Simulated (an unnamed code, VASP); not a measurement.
# Cross-check of SnS between VASP and the unnamed code, part 2 of 2

Wanted: the spread between two codes on one cell, functional and k mesh. Of the first pair: The structure shown is the start of the unnamed-code relaxation below; VASP solves that cell, so the two are compared at the walk's first step.

VASP 6.6.1 and the unnamed code.

So far: Starting point; the unnamed code: relaxation, PBE with D3(BJ); VASP: single point, PBE with D3(BJ), start cell, pair 1.

## (3) VASP: single point, PBE with D3(BJ), start cell, pair 1 (continued)

Level of this step: PBE with D3(BJ); plane waves and PAW (S, Sn_d) (VASP).

Numbers of over 12 decimals in the logs are rounded to 6 here.

Parts of OUTCAR (step 3):

```text
ion  position               nearest neighbor table
   1  0.853  0.250  0.475-   7 2.62   8 2.67   8 2.67   8 3.21   8 3.21
   2  0.647  0.750  0.975-   8 2.62   7 2.67   7 2.67   7 3.21   7 3.21
   3  0.353  0.250  0.025-   5 2.62   6 2.67   6 2.67   6 3.21   6 3.21
   4  0.147  0.750  0.525-   6 2.62   5 2.67   5 2.67   5 3.21   5 3.21
   5  0.118  0.250  0.113-   3 2.62   4 2.67   4 2.67   4 3.21   4 3.21   8 3.42   8 3.42
   6  0.382  0.750  0.613-   4 2.62   3 2.67   3 2.67   3 3.21   3 3.21   7 3.42   7 3.42
   7  0.618  0.250  0.387-   1 2.62   2 2.67   2 2.67   2 3.21   2 3.21   6 3.42   6 3.42
   8  0.882  0.750  0.887-   2 2.62   1 2.67   1 2.67   1 3.21   1 3.21   5 3.42   5 3.42

  LATTYP: Found a simple orthorhombic cell.
 ALAT       =     3.9589130000
 B/A-ratio  =     1.0772088197
 C/A-ratio  =     2.7879753862

 Subroutine GETGRP returns: Found  8 space group operations
 (whereof  2 operations were pure point group operations)

The static configuration has the point symmetry S_2 .
 The point group associated with its full space group is D_2h.

 Found    243 irreducible k-points:

   k-points           NKPTS =    243   k-points in BZ     NKDIM =    243   number of bands    NBANDS=     49

   dimension x,y,z NGX =    72 NGY =   28 NGZ =   28
   dimension x,y,z NGXF=   144 NGYF=   56 NGZF=   56

   ENCUT  =  400.0 eV  29.40 Ry    5.42 a.u.  18.00  6.46  6.95*2*pi/ulx,y,z

   NELECT =      80.0000    total number of electrons

 k-points in reciprocal lattice and weights: Automatic mesh
   0.00000000  0.00000000  0.00000000       0.001
   0.25000000  0.00000000  0.00000000       0.002
   0.50000000  0.00000000  0.00000000       0.001
   0.00000000  0.06250000  0.00000000       0.002
   0.25000000  0.06250000  0.00000000       0.004
   0.50000000  0.06250000  0.00000000       0.002
   0.00000000  0.12500000  0.00000000       0.002
   0.25000000  0.12500000  0.00000000       0.004
   0.50000000  0.12500000  0.00000000       0.002
[...]
0.25000000  0.50000000  0.50000000       0.002
   0.50000000  0.50000000  0.50000000       0.001

 average (electrostatic) potential at core
       1 -84.7816       2 -84.7816       3 -84.7816       4 -84.7816       5-100.2239
       6-100.2239       7-100.2239       8-100.2239

 E-fermi :   7.1027

 k-point     1 :       0.0000    0.0000    0.0000
  band No.  band energies     occupation
    ...
     36       4.4266      2.00000
     37       4.7202      2.00000
     38       5.4600      2.00000
     39       5.8155      2.00000
     40       6.0459      2.00000
     41       7.5272      0.00000
     42       9.6986      0.00000
     43       9.7642      0.00000
     44       9.8326      0.00000
     45      10.1318      0.00000
    ...

 k-point     2 :       0.2500    0.0000    0.0000
  band No.  band energies     occupation
    ...
     36       4.3303      2.00000
     37       4.6536      2.00000
     38       4.8318      2.00000
     39       5.8742      2.00000
     40       6.0339      2.00000
     41       8.3056      0.00000
     42       9.4768      0.00000
     43       9.5668      0.00000
     44       9.9911      0.00000
     45      10.4046      0.00000
    ...

 k-point     3 :       0.5000    0.0000    0.0000
  band No.  band energies     occupation
    ...
     36       4.2211      2.00000
     37       4.4753      2.00000
     38       4.4753      2.00000
     39       5.9738      2.00000
     40       5.9738      2.00000
     41       9.3800      0.00000
     42       9.3800      0.00000
     43       9.5128      0.00000
     44       9.5128      0.00000
     45      10.7728      0.00000
    ...

 Edisp (eV)   -2.83360

  Total       1.85844     1.44795     0.98906     0.00000    -0.00000     0.00000
  in kB      15.97873    12.44939     8.50387     0.00000    -0.00000     0.00000
  external pressure =       12.31 kB  Pullay stress =        0.00 kB

  energy-cutoff  :      400.00
  volume of cell :      186.34
      direct lattice vectors                 reciprocal lattice vectors
    11.037352000  0.000000000  0.000000000     0.090601441  0.000000000  0.000000000
     0.000000000  3.958913000  0.000000000     0.000000000  0.252594588  0.000000000
     0.000000000  0.000000000  4.264576000     0.000000000  0.000000000  0.234489900

 POSITION                                       TOTAL-FORCE (eV/Angst)
 -----------------------------------------------------------------------------------
      9.41423      0.98973      2.02471         0.095158     -0.000000     -0.033956
      7.14180      2.96918      4.15700        -0.095158      0.000000     -0.033956
      3.89556      0.98973      0.10758         0.095158     -0.000000      0.033956
      1.62312      2.96918      2.23987        -0.095158      0.000000      0.033956
      1.30567      0.98973      0.48098        -0.122492     -0.000000     -0.045291
      4.21300      2.96918      2.61327         0.122492     -0.000000     -0.045291
      6.82435      0.98973      1.65130        -0.122492     -0.000000      0.045291
      9.73168      2.96918      3.78359         0.122492      0.000000      0.045291
 -----------------------------------------------------------------------------------
    total drift:                               -0.001489      0.001032      0.000000

  FREE ENERGIE OF THE ION-ELECTRON SYSTEM (eV)
  ---------------------------------------------------
  free  energy   TOTEN  =       -38.1226123372 eV

  energy  without entropy=      -38.1226123372  energy(sigma->0) =      -38.12261234

 total charge
# of ion       s       p       d       tot
------------------------------------------
    1        1.354   2.350   0.000   3.704
    2        1.354   2.350   0.000   3.704
    3        1.354   2.350   0.000   3.704
    4        1.354   2.350   0.000   3.704
    5        1.344   0.756  10.014  12.113
    6        1.344   0.756  10.014  12.113
    7        1.344   0.756  10.014  12.113
    8        1.344   0.756  10.014  12.113
--------------------------------------------------
tot         10.794  12.422  40.055  63.270

[... 3 further parts left out ...]
```

The run ends at a pressure of 1.23 GPa, with forces up to 0.13 eV/Å.

## (4) Side by side

Known differences besides the potentials themselves: the cutoff is 420 eV in the unnamed code and 400 eV in VASP. Total energies have different zeros and are not compared.

Forces (eV/Å; atoms numbered as in POSCAR):

| atom | unnamed code x, y, z | VASP x, y, z |
| --- | --- | --- |
| S1 | 0.094, 0.000, -0.029 | 0.095, 0.000, -0.034 |
| S2 | -0.094, 0.000, -0.029 | -0.095, 0.000, -0.034 |
| S3 | 0.094, 0.000, 0.029 | 0.095, 0.000, 0.034 |
| S4 | -0.094, 0.000, 0.029 | -0.095, 0.000, 0.034 |
| Sn5 | -0.119, 0.000, -0.037 | -0.122, 0.000, -0.045 |
| Sn6 | 0.119, 0.000, -0.037 | 0.122, 0.000, -0.045 |
| Sn7 | -0.119, 0.000, 0.037 | -0.122, 0.000, 0.045 |
| Sn8 | 0.119, 0.000, 0.037 | 0.122, 0.000, 0.045 |

The forces differ by 4.1 meV/Å r.m.s., which is 6.1 % of the r.m.s. force of 0.067 eV/Å (both taken over all components).

## (5) the unnamed code: relaxation, PBE with D3(BJ)

This run makes the geometry at which the two programs are then compared. The cell compared in this pair holds 188.97 Å³, against 186.34 Å³ for the pair before.

The structure compared here is the end of the unnamed-code relaxation.

This is the run of step 2 again, met here at its other cell.

## (6) VASP: single point, PBE with D3(BJ), cell relaxed in part, pair 2

The same cell, functional, mesh and smearing now go to VASP, with its own data sets.

Input file INCAR:

```
SYSTEM = SnS
PREC = Accurate
ENCUT = 500
EDIFF = 1E-06
NELM = 120
ISMEAR = 0
SIGMA = 0.02
LREAL = .FALSE.
ALGO = Normal
GGA = PE
IVDW = 12
NBANDS = 49
LORBIT = 11
LWAVE = .FALSE.
LCHARG = .FALSE.
ISIF = 2
LASPH = .TRUE.
GGA_COMPAT = .FALSE.
EFERMI = MIDGAP
KPAR = 2
```

Input file POSCAR:

```
SnS
1.0
   11.0373521947      0.0000000000      0.0000000000
    0.0000000000      3.9589134443      0.0000000000
    0.0000000000      0.0000000000      4.3246753238
S Sn
4 4
Direct
    0.8537856567      0.2500000000      0.4730151963
    0.6462143433      0.7500000000      0.9730151963
    0.3537856567      0.2500000000      0.0269848037
    0.1462143433      0.7500000000      0.5269848037
    0.1168449736      0.2500000000      0.1205319139
    0.3831550264      0.7500000000      0.6205319139
    0.6168449736      0.2500000000      0.3794680861
    0.8831550264      0.7500000000      0.8794680861
```

Input file KPOINTS:

```
Automatic mesh
0
Gamma
4 16 16
0 0 0
```

The projector-augmented-wave data sets are S and Sn_d (PBE family, release 64).

Launch:

```sh
mpirun -np 2 vasp_std
```

The log of the run:

```text
[... set-up lines as in an earlier step ...]
 entering main loop
       N       E                     dE             d eps       ncg     rms          rms(c)
DAV:   1     0.896344584843E+03    0.89634E+03   -0.36310E+04 25552   0.216E+03
DAV:   2     0.124366358536E+03   -0.77198E+03   -0.74780E+03 23878   0.624E+02
DAV:   3    -0.253299768905E+02   -0.14970E+03   -0.14274E+03 28377   0.211E+02
DAV:   4    -0.361869307217E+02   -0.10857E+02   -0.10668E+02 28402   0.573E+01
[...]
DAV:  12    -0.353389674540E+02    0.13213E-04   -0.76053E-05 31438   0.453E-02    0.114E-02
DAV:  13    -0.353389701363E+02   -0.26823E-05   -0.89908E-06 23354   0.141E-02    0.479E-03
DAV:  14    -0.353389702833E+02   -0.14699E-06   -0.76455E-07 17366   0.635E-03
   1 F= -.38132854E+02 E0= -.38132854E+02  d E =-.278621E-99
```

OUTCAR, selected parts (step 6):

```text
 Edisp (eV)   -2.79388

  Total       0.64246     0.58299    -0.02751     0.00000     0.00000     0.00000
  in kB       5.44702     4.94282    -0.23328     0.00000     0.00000     0.00000
  external pressure =        3.39 kB  Pullay stress =        0.00 kB

 POSITION                                       TOTAL-FORCE (eV/Angst)
 -----------------------------------------------------------------------------------
      9.42353      0.98973      2.04564         0.000448      0.000000     -0.005197
      7.13250      2.96919      4.20797        -0.000448     -0.000000     -0.005197
      3.90486      0.98973      0.11670         0.000448     -0.000000      0.005197
      1.61382      2.96919      2.27904        -0.000448     -0.000000      0.005197
      1.28966      0.98973      0.52126        -0.003889      0.000000     -0.006778
      4.22902      2.96919      2.68360         0.003889     -0.000000     -0.006778
      6.80834      0.98973      1.64108        -0.003889     -0.000000      0.006778
      9.74769      2.96919      3.80341         0.003889     -0.000000      0.006778
 -----------------------------------------------------------------------------------
    total drift:                                0.000000      0.000000     -0.000000

  FREE ENERGIE OF THE ION-ELECTRON SYSTEM (eV)
  ---------------------------------------------------
  free  energy   TOTEN  =       -38.1328539296 eV

  energy  without entropy=      -38.1328539296  energy(sigma->0) =      -38.13285393

[... 1 part as in an earlier step ...]

[... 2 further parts left out ...]
[key lines of the parts left out:]
E-fermi :   6.8903
```

The run ends at a pressure of 0.34 GPa, with forces up to 0.0078 eV/Å.

## (7) Comparison

What differs besides the data sets and the points named for the pairs above, as far as they apply: the cutoff is 420 eV in the unnamed code and 500 eV in VASP; the unnamed code's pressure holds a Pulay correction, VASP's none. Total energies have different zeros and are not compared.

Both answers:

| quantity | unnamed code | VASP | difference |
| --- | --- | --- | --- |
| pressure (GPa) | 0.39 | 0.34 | +0.05 |
| gap on the k mesh (eV) | 0.590 | 0.592 | -0.002 |

The largest component of a force difference here is 7 meV/Å. A gap on the mesh is an upper bound, since the band edges may lie between its points.

## (8) Results

* r.m.s. force difference (single point, PBE with D3(BJ), start cell, pair 1): 4.1 meV/Å
* difference in gap on the k mesh (single point, PBE with D3(BJ), cell relaxed in part, pair 2): -0.0020 eV

**Reading.** The r.m.s. force difference is 4.1 meV/Å (single point, PBE with D3(BJ), start cell, pair 1), within the 12 meV/Å picked in this series as the mark of a large difference. Such differences can come from data sets, numerical settings and the points named under the comparisons, not from the functional's error against experiment.

[Lines on the potential files, build, host, timing and source positions are cut from VASP's logs without a mark.]

[Logs are printed without paths, hosts, clocks, repeated set-up lines and the standing remarks that a program may print on its own settings, such as how far it seeks lower states.]

[Hosts, paths, dates, database ids (printed as entryN), source tags and the programs' standing remarks are cut or masked in the printed files.]

[VASP runs that did not converge can be left out without a line of their own.]
